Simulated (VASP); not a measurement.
# CoIr (P-6m2) in VASP: a series of runs

Runs on CoIr. Level: PBEsol. Tasks: single point.

Everything below comes from runs of VASP 6.6.1. Logs are shortened: lines on timing, memory, paths and dates and some standing lists are left out, and cuts for length are marked.

## (1) The cell of the first run

It takes space group P-6m2 (No. 187, hexagonal). The conventional cell has a = 2.675 Å, b = 2.675 Å, c = 4.103 Å, α = 90.00°, β = 90.00°, γ = 120.00°. Co (site symmetry -6m2) has 6 Ir at 2.57 Å and 6 Co at 2.67 Å within 3.4 Å. Ir (site symmetry -6m2) has 6 Co at 2.57 Å and 6 Ir at 2.67 Å within 3.4 Å.

## (2) Single point, PBEsol, collinear spin, zero start

File INCAR:

```
SYSTEM = CoIr
PREC     = Accurate       ! precision mode
ENCUT    = 520            ! plane-wave cutoff, eV
EDIFF    = 1E-6           ! SCF threshold, eV
ISMEAR   = -1             ! smearing method
SIGMA    = 0.05           ! smearing width, eV
LREAL    = .False.        ! projectors in reciprocal space
LASPH    = .True.         ! aspherical terms in the spheres
NELM     = 150            ! most SCF steps
ALGO     = Normal         ! electronic algorithm
ISIF     = 2              ! what is computed and relaxed
LWAVE    = .False.        ! write WAVECAR
LCHARG   = .False.        ! write CHGCAR
ISPIN    = 2              ! spin polarisation
MAGMOM   = 0 0            ! initial moments
LORBIT   = 11             ! projections on sites
NUPDOWN  = 0.0            ! fixed moment
LMAXMIX  = 4              ! l up to which the mixer works
GGA      = PS             ! functional
NBANDS   = 20             ! bands
```

File KPOINTS:

```
regular mesh
0
Gamma
  13 13 7
  0 0 0
```

File POSCAR:

```
CoIr
1.0
    2.6746400000      0.0000000000      0.0000000000
   -1.3373200000      2.3163060000      0.0000000000
    0.0000000000      0.0000000000      4.1025210000
Co Ir
1 1
Direct
    0.0000000000      0.0000000000      0.0000000000
    0.6666666667      0.3333333333      0.5000000000
```

Potentials or basis: VASP PAW PBE potentials, release 64 (Co, Ir).

Run with:

```
$ cat potpaw_PBE.64/Co/POTCAR potpaw_PBE.64/Ir/POTCAR > POTCAR
$ mpirun -np 1 vasp_std > vasp.out
```

OUTCAR:

```text
SYSTEM = CoIr
   PREC = Accurate
   ENCUT = 520
   EDIFF = 1E-6
   ISMEAR = -1
   LREAL = .False.
   LASPH = .True.
   NELM = 150
   ISIF = 2
   ISPIN = 2
   LORBIT = 11
   NUPDOWN = 0.0
   GGA = PS

 ion  position               nearest neighbor table
   1  0.000  0.000  0.000-   2 2.57   2 2.57   2 2.57   2 2.57   2 2.57   2 2.57
   2  0.667  0.333  0.500-   1 2.57   1 2.57   1 2.57   1 2.57   1 2.57   1 2.57

  LATTYP: Found a hexagonal cell.
 ALAT       =     2.6746400000
 C/A-ratio  =     1.5338591362

  Lattice vectors:

 A1 = (   2.6746400000,   0.0000000000,   0.0000000000)
 A2 = (  -1.3373200000,   2.3163060000,   0.0000000000)
 A3 = (   0.0000000000,   0.0000000000,   4.1025210000)

Analysis of symmetry for initial positions (statically):
=====================================================================
 Subroutine PRICEL returns:
 Original cell was already a primitive cell.

 Routine SETGRP: Setting up the symmetry group for a
 hexagonal supercell.

 Subroutine GETGRP returns: Found 12 space group operations
 (whereof 12 operations were pure point group operations)
 out of a pool of 24 trial point group operations.

The static configuration has the point symmetry D_3h.

Analysis of symmetry for dynamics (positions and initial velocities):
=====================================================================
 Subroutine PRICEL returns:
 Original cell was already a primitive cell.

 Routine SETGRP: Setting up the symmetry group for a
 hexagonal supercell.

 Subroutine GETGRP returns: Found 12 space group operations
 (whereof 12 operations were pure point group operations)
 out of a pool of 24 trial point group operations.

The dynamic configuration has the point symmetry D_3h.

Analysis of structural, dynamic, and magnetic symmetry:
=====================================================================
 Subroutine PRICEL returns:
 Original cell was already a primitive cell.

 Routine SETGRP: Setting up the symmetry group for a
 hexagonal supercell.

 Subroutine GETGRP returns: Found 12 space group operations
 (whereof 12 operations were pure point group operations)
 out of a pool of 24 trial point group operations.

The overall configuration has the point symmetry D_3h.

 Subroutine INISYM returns: Found 12 space group operations
 (whereof 12 operations are pure point group operations),
 and found     1 'primitive' translations

----------------------------------------------------------------------------------------

                                     Primitive cell

[... 107 lines left out ...]
   IALGO  =     38    algorithm
   IMIX   =      4    mixing-type and parameters
     AMIX     =   0.40;   BMIX     =  1.00
     AMIX_MAG =   1.60;   BMIX_MAG =  1.00
  volume/ion in A,a.u.               =      12.71        85.76
  Fermi-wavevector in a.u.,A,eV,Ry     =   1.459245  2.757574 28.972203  2.129397
  Thomas-Fermi vector in A             =   2.575835
   LORBIT       =     11    0 simple, 1 ext, 2 COOP (PROOUT), +10 PAW based schemes
   GGA     = PS    functional components
   LHFCALC =     F    Hartree Fock is set to
   AEXX    =    0.0000 exact exchange contribution
   IVDW    =     0    specifies the selected vdW correction
   LEPSILON=     F    determine dielectric tensor
   LRPA    =     F    only Hartree local field effects (RPA)
 spin polarized calculation
  energy-cutoff  :      520.00
  volume of cell :       25.42
 maximum number of plane-waves:       707
 NGX is ok and might be reduce to    20
   NGX =  9   NGY =  9   NGZ = 15

 number of electron      18.0000009 magnetization      -0.0000000

 number of electron      18.0000009 magnetization       0.0000000

 Free energy of the ion-electron system (eV)
  ---------------------------------------------------
  ext. energy  EPLUGINS =         0.00000000
  ---------------------------------------------------
  free energy    TOTEN  =       -17.37803314 eV

  energy without entropy =      -17.33999836  energy(sigma->0) =      -17.35901575

 E-fermi :   9.9228     XC(G=0): -13.7649

 val. band max:        9.9215635087   @ k =   0.4615   0.0769   0.0000
 cond. band min:       9.9274522219   @ k =   0.3077   0.1538   0.0000
 fundamental gap:      0.0058887132
 Fermi energy:         9.9227650628

 spin component 1

 k-point     1 :       0.0000    0.0000    0.0000
  band No.  band energies     occupation
      1      -0.3557      1.00000
      2       3.2415      1.00000
      3       6.4154      1.00000
      4       6.4154      1.00000
      5       7.9628      1.00000
      6       8.1428      1.00000
[... 541 lines left out ...]
     19      33.7888      0.00000
     20      34.3590      0.00000

 [... further k-points ...]

 spin component 2

 k-point     1 :       0.0000    0.0000    0.0000
  band No.  band energies     occupation
      1      -0.3557      1.00000
      2       3.2415      1.00000
      3       6.4154      1.00000
      4       6.4154      1.00000
      5       7.9628      1.00000
      6       8.1428      1.00000
[... 541 lines left out ...]
     19      33.7888      0.00000
     20      34.3590      0.00000

 [... further k-points ...]
[... 5 lines left out ...]
  --------------------------------------------------------------------------------------
  -------------------------------------------------------------------------------------
  Total       -1.7183305     -1.7183302     -1.9258692     -0.0000000      0.0000000      0.0000000
  in kB     -108.3191370   -108.3191196   -121.4018473     -0.0000000      0.0000000      0.0000000
  external PRESSURE =    -112.6800347 kB  Pullay stress =       0.0000000 kB

 VOLUME and BASIS-vectors are now :
 -----------------------------------------------------------------------------
  energy-cutoff  :      520.00
  volume of cell :       25.42
      direct lattice vectors                 reciprocal lattice vectors
     2.674640000  0.000000000  0.000000000     0.373882093  0.215860944  0.000000000
    -1.337320000  2.316306000  0.000000000     0.000000000  0.431721888  0.000000000
     0.000000000  0.000000000  4.102521000     0.000000000  0.000000000  0.243752561

 POSITION                                       TOTAL-FORCE (eV/Angst)
 -----------------------------------------------------------------------------------
      0.00000      0.00000      0.00000         0.000000     -0.000000      0.000000
      1.33732      0.77210      2.05126        -0.000000      0.000000      0.000000
 -----------------------------------------------------------------------------------
    total drift:                               -0.000000      0.000001      0.000000

  FREE ENERGIE OF THE ION-ELECTRON SYSTEM (eV)
  ---------------------------------------------------
  free  energy   TOTEN  =       -17.3780331438 eV

  energy  without entropy=      -17.3399983562  energy(sigma->0) =      -17.35901575

 total charge

# of ion       s       p       d       tot
------------------------------------------
    1        0.435   0.499   7.300   8.234
    2        0.716   0.756   6.949   8.421
--------------------------------------------------
tot          1.151   1.255  14.248  16.655

 magnetization (x)

# of ion       s       p       d       tot
------------------------------------------
    1       -0.000   0.000  -0.000  -0.000
    2       -0.000   0.000   0.000   0.000
--------------------------------------------------
tot         -0.000   0.000   0.000   0.000
```

stdout:

```text
POSCAR found type information on POSCAR CoIr
 POSCAR found :  2 types and       2 ions
 scaLAPACK will be used
 -----------------------------------------------------------------------------
|                                                                             |
|                                                                             |
|     You enforced a specific xc type in the INCAR file but a different       |
|     I HOPE YOU KNOW WHAT YOU ARE DOING!                                     |
|                                                                             |
 -----------------------------------------------------------------------------

 LDA part: xc-table for (Slater+PW92), standard interpolation
 POSCAR, INCAR and KPOINTS ok, starting setup
 FFT: planning ... GRIDC
 FFT: planning ... GRID_SOFT
 FFT: planning ... GRID
 WAVECAR not read
 entering main loop
```

It took 37 s on 1 thread of AMD EPYC 9R14 (Zen 4), shared host; peak memory 0.17 GiB.

What came out:

```yaml
Free_energy: -17.3780 eV
Pressure: -11.3 GPa
Net_moment: 0.00 μB per cell
Valence_electrons_inside_the_program's_atomic_spheres: Co 8.23; Ir 8.42
```

Stress tensor (GPa, compression positive):
```
-10.83   0.00   0.00
  0.00 -10.83   0.00
  0.00   0.00 -12.14
```

Caveat: the PAW data sets were made with another functional, which shifts forces and pressure a little; spin-orbit coupling is left out, which moves the levels of the heavy elements; the total moment is fixed, so each spin has its own Fermi level.

## (3) Single point, PBEsol, collinear spin, ferromagnetic start

File INCAR:

```
ALGO     = Normal         # electronic algorithm
EDIFF    = 1E-6           # SCF threshold, eV
ENCUT    = 520            # plane-wave cutoff, eV
GGA      = PS             # functional
ISIF     = 2              # what is computed and relaxed
ISMEAR   = -1             # smearing method
ISPIN    = 2              # spin polarisation
LASPH    = True           # aspherical terms in the spheres
LCHARG   = True           # write CHGCAR
LELF     = True           # ELF
LMAXMIX  = 4              # l up to which the mixer works
LORBIT   = 11             # projections on sites
LREAL    = False          # projectors in reciprocal space
LVHAR    = True         
LWAVE    = False          # write WAVECAR
MAGMOM   = 0.92 0.02      # initial moments
NBANDS   = 20             # bands
NELM     = 150            # most SCF steps
NUPDOWN  = 0.8            # fixed moment
PREC     = Accurate       # precision mode
SIGMA    = 0.05           # smearing width, eV
```

File KPOINTS:

```
k-points
0
Gamma
  13 13 7
```

POSCAR is that of step 2.

Potentials or basis: VASP PAW PBE potentials, release 64 (Co, Ir).

Run with:

```
$ cat potpaw_PBE.64/Co/POTCAR potpaw_PBE.64/Ir/POTCAR > POTCAR
$ mpirun -np 1 vasp_std > vasp.out
```

Run time: 41 s. Hardware: 1 thread of AMD EPYC 9R14 (Zen 4), shared host; peak memory 0.17 GiB.

It converged, with:

* Free energy: -17.4387 eV
* Pressure: -10.0 GPa
* Net moment: 0.80 μB per cell
* Site moments: Co +0.81; Ir -0.00 μB
* Valence electrons inside the program's atomic spheres: Co 8.23; Ir 8.43

Stress tensor (GPa, compression positive):
```
 -9.82   0.00   0.00
  0.00  -9.82   0.00
  0.00   0.00 -10.30
```

Caveat: the PAW data sets were made with another functional, which shifts forces and pressure a little; spin-orbit coupling is left out, which moves the levels of the heavy elements; the total moment is fixed, so each spin has its own Fermi level.

## (4) Single point, PBEsol, collinear spin, ferromagnetic start

File INCAR:

```
PREC = Accurate
ENCUT = 520
EDIFF = 1E-6
ISMEAR = -1
SIGMA = 0.05
LREAL = False
LASPH = True
NELM = 150
ALGO = Normal
ISIF = 2
LWAVE = False
LCHARG = False
ISPIN = 2
MAGMOM = 1.52 0.18
LORBIT = 11
NUPDOWN = 1.5
LMAXMIX = 4
GGA = PS
NBANDS = 20
```

File KPOINTS:

```
Automatic mesh
0
Gamma
  13 13 7
```

POSCAR is that of step 3.

Run with:

```
$ cat potpaw_PBE.64/Co/POTCAR potpaw_PBE.64/Ir/POTCAR > POTCAR
$ mpirun -np 1 vasp_std > vasp.out
```

Run time: 42 s. Hardware: 1 thread of AMD EPYC 9R14 (Zen 4), shared host; peak memory 0.17 GiB.

Results (log left out):

| Item | Value |
| --- | --- |
| Free energy | -17.4762 eV |
| Pressure | -6.8 GPa |
| Net moment | 1.50 μB per cell |
| Site moments | Co +1.35; Ir +0.15 μB |
| Valence electrons inside the program's atomic spheres | Co 8.21; Ir 8.45 |

Stress tensor (GPa, compression positive):
```
-7.74  0.00  0.00
 0.00 -7.74  0.00
 0.00  0.00 -4.85
```

Caveat: the PAW data sets were made with another functional, which shifts forces and pressure a little; spin-orbit coupling is left out, which moves the levels of the heavy elements; the total moment is fixed, so each spin has its own Fermi level.

## (5) Overview

| spin | fixed moment (μB) | pressure (GPa) | moment (μB) |
| --- | --- | --- | --- |
| collinear, zero start | 0.0 | -11.3 | 0.00 |
| collinear, ferromagnetic start | 0.8 | -10.0 | 0.80 |
| collinear, ferromagnetic start | 1.5 | -6.8 | 1.50 |

Alike in all rows: task single point; level PBEsol; potentials or basis VASP PAW PBE potentials, release 64 (Co, Ir); cell as given; k mesh 13 × 13 × 7; cutoff (eV) 520; smearing fermi-dirac 0.05 eV.

Caveats: the PAW data sets were made with another functional, which shifts forces and pressure a little; spin-orbit coupling is left out, which moves the levels of the heavy elements; the total moment is fixed, so each spin has its own Fermi level.

Absolute energies hang on the potentials; compare differences alone.
